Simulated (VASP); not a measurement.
# MgPd (Pm-3m) in VASP: relaxation of cell and atoms with PBE

Aim: the relaxation of cell and atoms of MgPd with PBE.

Everything below comes from runs of VASP 6.6.1. Logs are shortened: lines on timing, memory, paths and dates and some standing lists are left out, and cuts for length are marked.

### Step 1. The cell of the first run

Symmetry: Pm-3m, No. 221, cubic system. The conventional cell has a = 3.186 Å, b = 3.186 Å, c = 3.186 Å, α = 90.00°, β = 90.00°, γ = 90.00°. Around Mg (site symmetry m-3m) lie 8 Pd at 2.76 Å. Pd (site symmetry m-3m) is surrounded by 8 Mg at 2.76 Å.

### Step 2. Relaxation of cell and atoms, PBE (cell and atoms relaxed tightly for response)

INCAR reads:

```
SYSTEM = MgPd
PREC     = Accurate       ! precision mode
ENCUT    = 600            ! plane-wave cutoff, eV
EDIFF    = 1E-7           ! SCF threshold, eV
ISMEAR   = -1             ! smearing method
SIGMA    = 0.15           ! smearing width, eV
LREAL    = .FALSE.        ! projectors in reciprocal space
LASPH    = .TRUE.         ! aspherical terms in the spheres
NELM     = 100            ! most SCF steps
ALGO     = Normal         ! electronic algorithm
ISIF     = 3              ! what is computed and relaxed
LWAVE    = .FALSE.        ! write WAVECAR
LCHARG   = .FALSE.        ! write CHGCAR
GGA      = PE             ! functional
IBRION   = 2              ! ionic algorithm
NSW      = 80             ! ionic steps
EDIFFG   = -0.001         ! ionic threshold
```

KPOINTS reads:

```
regular mesh
0
G
  14 14 14
  0 0 0
```

POSCAR reads:

```
MgPd
1.0
    3.1860601238      0.0000000000      0.0000000000
    0.0000000000      3.1860601238      0.0000000000
    0.0000000000      0.0000000000      3.1860601238
Mg Pd
1 1
Direct
    0.0000000000      0.0000000000      0.0000000000
    0.5000000000      0.5000000000      0.5000000000
```

Potentials or basis: VASP PAW PBE potentials, release 64 (Mg, Pd).

Run with:

```console
$ cat potpaw_PBE.64/Mg/POTCAR potpaw_PBE.64/Pd/POTCAR > POTCAR
$ mpirun -np 1 vasp_std > vasp.out
```

OUTCAR:

```text
SYSTEM = MgPd
   PREC = Accurate
   ENCUT = 600
   EDIFF = 1E-7
   ISMEAR = -1
   LREAL = .FALSE.
   LASPH = .TRUE.
   NELM = 100
   ISIF = 3
   GGA = PE
   IBRION = 2
   NSW = 80
   EDIFFG = -0.001

 ion  position               nearest neighbor table
   1  0.000  0.000  0.000-   2 2.76   2 2.76   2 2.76   2 2.76   2 2.76   2 2.76   2 2.76   2 2.76

   2  0.500  0.500  0.500-   1 2.76   1 2.76   1 2.76   1 2.76   1 2.76   1 2.76   1 2.76   1 2.76

  LATTYP: Found a simple cubic cell.
 ALAT       =     3.1860601238

  Lattice vectors:

 A1 = (   3.1860601238,   0.0000000000,   0.0000000000)
 A2 = (   0.0000000000,   3.1860601238,   0.0000000000)
 A3 = (   0.0000000000,   0.0000000000,   3.1860601238)

Analysis of symmetry for initial positions (statically):
=====================================================================
 Subroutine PRICEL returns:
 Original cell was already a primitive cell.

 Routine SETGRP: Setting up the symmetry group for a
 simple cubic supercell.

 Subroutine GETGRP returns: Found 48 space group operations
 (whereof 48 operations were pure point group operations)
 out of a pool of 48 trial point group operations.

The static configuration has the point symmetry O_h .

Analysis of symmetry for dynamics (positions and initial velocities):
=====================================================================
 Subroutine PRICEL returns:
 Original cell was already a primitive cell.

 Routine SETGRP: Setting up the symmetry group for a
 simple cubic supercell.

 Subroutine GETGRP returns: Found 48 space group operations
 (whereof 48 operations were pure point group operations)
 out of a pool of 48 trial point group operations.

The dynamic configuration has the point symmetry O_h .

 Subroutine INISYM returns: Found 48 space group operations
 (whereof 48 operations are pure point group operations),
 and found     1 'primitive' translations

----------------------------------------------------------------------------------------

                                     Primitive cell

  volume of cell :      32.3416

  direct lattice vectors                    reciprocal lattice vectors
     3.186060124  0.000000000  0.000000000     0.313867272  0.000000000  0.000000000
     0.000000000  3.186060124  0.000000000     0.000000000  0.313867272  0.000000000
     0.000000000  0.000000000  3.186060124     0.000000000  0.000000000  0.313867272

  length of vectors
     3.186060124  3.186060124  3.186060124     0.313867272  0.313867272  0.313867272
[... 102 lines left out ...]
  volume/ion in A,a.u.               =      16.17       109.13
  Fermi-wavevector in a.u.,A,eV,Ry     =   1.176381  2.223037 18.828720  1.383872
  Thomas-Fermi vector in A             =   2.312746
   LORBIT       =      0    0 simple, 1 ext, 2 COOP (PROOUT), +10 PAW based schemes
   GGA     = PE    functional components
   LHFCALC =     F    Hartree Fock is set to
   AEXX    =    0.0000 exact exchange contribution
   IVDW    =     0    specifies the selected vdW correction
   LEPSILON=     F    determine dielectric tensor
   LRPA    =     F    only Hartree local field effects (RPA)
 conjugate gradient relaxation of ions
 non-spin polarized calculation
  energy-cutoff  :      600.00
  volume of cell :       32.34
 maximum number of plane-waves:      1108
 NGX is ok and might be reduce to    28
   NGX = 13   NGY = 13   NGZ = 13

--------------------------------------- Ionic step        1  -------------------------------------------

 number of electron      11.9999997 magnetization

 Free energy of the ion-electron system (eV)
  ---------------------------------------------------
  ext. energy  EPLUGINS =         0.00000000
  ---------------------------------------------------
  free energy    TOTEN  =        -8.20652094 eV

  energy without entropy =       -8.15148187  energy(sigma->0) =       -8.17900141

------------------------ aborting loop because EDIFF is reached ----------------------------------------

  FORCE on cell =-STRESS in cart. coord.  units (eV):
  Direction    XX          YY          ZZ          XY          YZ          ZX
  --------------------------------------------------------------------------------------
  -------------------------------------------------------------------------------------
  Total       -0.0052085     -0.0052085     -0.0052085      0.0000000      0.0000000     -0.0000000
  in kB       -0.2580232     -0.2580232     -0.2580232      0.0000000      0.0000000     -0.0000000
  external PRESSURE =      -0.2580232 kB  Pullay stress =       0.0000000 kB
[... 59 lines left out ...]
--------------------------------------- Ionic step        3  -------------------------------------------

 number of electron      11.9999997 magnetization

 Free energy of the ion-electron system (eV)
  ---------------------------------------------------
  ext. energy  EPLUGINS =         0.00000000
  ---------------------------------------------------
  free energy    TOTEN  =        -8.20652179 eV

  energy without entropy =       -8.15149352  energy(sigma->0) =       -8.17900765

 E-fermi :   6.5669     XC(G=0): -11.0876

 val. band max:        6.5646218298   @ k =   0.5000   0.3571   0.1429
 cond. band min:       6.5758700655   @ k =   0.4286   0.0714   0.0000
 fundamental gap:      0.0112482358
 Fermi energy:         6.5668727092

 k-point     1 :       0.0000    0.0000    0.0000
  band No.  band energies     occupation
      1      -0.9403      2.00000
      2       2.6320      2.00000
      3       2.6320      2.00000
      4       4.5256      2.00000
      5       4.5256      2.00000
      6       4.5256      2.00000
      7      13.4906      0.00000
      8      13.4906      0.00000
      9      13.4906      0.00000
     10      16.2276      0.00000
[... 287 lines left out ...]
 k-point    24 :       0.3571    0.2143    0.0000
  band No.  band energies     occupation
      1       1.4589      2.00000
      2       2.8416      2.00000
      3       3.3659      2.00000
      4       3.9595      2.00000
      5       4.1134      2.00000
      6       4.3048      2.00000
      7       7.8423      0.00041
      8      12.0494      0.00000
      9      15.2680      0.00000
     10      16.8777      0.00000

 [... further k-points ...]

------------------------ aborting loop because EDIFF is reached ----------------------------------------

  FORCE on cell =-STRESS in cart. coord.  units (eV):
  Direction    XX          YY          ZZ          XY          YZ          ZX
  --------------------------------------------------------------------------------------
  -------------------------------------------------------------------------------------
  Total        0.0002381      0.0002381      0.0002381     -0.0000000     -0.0000000      0.0000000
  in kB        0.0117985      0.0117985      0.0117985     -0.0000000     -0.0000000      0.0000000
  external PRESSURE =       0.0117985 kB  Pullay stress =       0.0000000 kB
[... 17 lines left out ...]
  FREE ENERGIE OF THE ION-ELECTRON SYSTEM (eV)
  ---------------------------------------------------
  free  energy   TOTEN  =        -8.2065217933 eV

  energy  without entropy=       -8.1514935163  energy(sigma->0) =       -8.17900765

 reached required accuracy - stopping structural energy minimisation
```

CONTCAR:

```text
MgPd
   1.00000000000000
     3.1857875614283282    0.0000000000000000   -0.0000000000000000
     0.0000000000000000    3.1857875614283282    0.0000000000000000
     0.0000000000000000    0.0000000000000000    3.1857875614283282
  Mg              Pd
     1     1
Direct
     0.0000000000000000    0.0000000000000000    0.0000000000000000
     0.5000000000000000    0.5000000000000000    0.5000000000000000

  0.00000000E+00  0.00000000E+00  0.00000000E+00
  0.00000000E+00  0.00000000E+00  0.00000000E+00
```

Wall time 78 s (1 thread of Intel Xeon Platinum 8259CL at 2.50GHz (Skylake/Cascade Lake), shared host); peak memory 0.21 GiB.

What came out:

| Quantity | Value |
| --- | --- |
| Free energy | -8.2065 eV |
| Relaxed volume | 16.17 Å³/atom |
| Relaxed cell | a = 3.186 Å, b = 3.186 Å, c = 3.186 Å, α = 90.00°, β = 90.00°, γ = 90.00° |
| Space group after relaxing (to 0.05 Å) | Pm-3m (No. 221) |
| Energy gained by relaxing | 0.0 meV/atom |
| Ionic steps | 3 |
| Pressure after relaxing | 0.0 GPa |
| Band gap on the k mesh | none (metal or under the smearing width) |

Final structure:
```
CELL_PARAMETERS angstrom
3.18579 0.00000 0.00000
0.00000 3.18579 0.00000
0.00000 0.00000 3.18579
ATOMIC_POSITIONS crystal
Mg 0.00000 0.00000 0.00000
Pd 0.50000 0.50000 0.50000
```
